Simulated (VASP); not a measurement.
Here is a VASP 6.6.1 calculation.

Contents of INCAR:

```
SYSTEM = YSb
ALGO = Normal
EDIFF = 1E-6
EDIFFG = -0.01
ENCUT = 600
GGA = BF
IBRION = 2
ISIF = 3
ISMEAR = -1
LASPH = .TRUE.
LCHARG = .FALSE.
LREAL = .FALSE.
LUSE_VDW = .TRUE.
LWAVE = .FALSE.
NELM = 80
NSW = 60
PREC = Accurate
SIGMA = 0.05
ZAB_VDW = -1.8867
```

KPOINTS

```
k-points
0
G
  8 8 8
  0 0 0
```

File POSCAR:

```
YSb
1.0
    0.0000000000      3.0950000000      3.0950000000
    3.0950000000      0.0000000000      3.0950000000
    3.0950000000      3.0950000000      0.0000000000
Sb Y
1 1
Direct
    0.0000000000      0.0000000000      0.0000000000
    0.5000000000      0.5000000000      0.5000000000
```

Potentials or basis: VASP PAW PBE potentials, release 64 (Sb, Y_sv).

The run is started by

```bash
$ cat potpaw_PBE.64/Sb/POTCAR potpaw_PBE.64/Y_sv/POTCAR > POTCAR
$ mpirun -np 1 vasp_std > vasp.out
```

Problem. What does it give for the space group after relaxing (to 0.05 Å)?

Solution. Fm-3m (No. 225).

Problem. Estimate the band gap on the k mesh.

Solution. None (metal or under the smearing width).

Step by step:
| step | energy change (eV) | largest force (eV/Å) | pressure (GPa) | volume (Å³) |
| --- | --- | --- | --- | --- |
| 1 | 0.0000 | 0.0000 | 0.95 | 59.29 |
| 2 | -0.0018 | 0.0000 | -0.53 | 60.81 |
| 3 | -0.0027 | 0.0000 | 0.01 | 60.24 |

Caveat: the PAW data sets were made with another functional, which shifts forces and pressure a little. The run has no spin-orbit coupling, so splittings on Sb are missing.

Time and hardware: the BEEF-vdW cell relaxation behind this (2 atoms in its input) took 4.9 min on one MPI rank of Intel Xeon Platinum 8259CL (Skylake/Cascade Lake). The host was shared, so the time is rough.
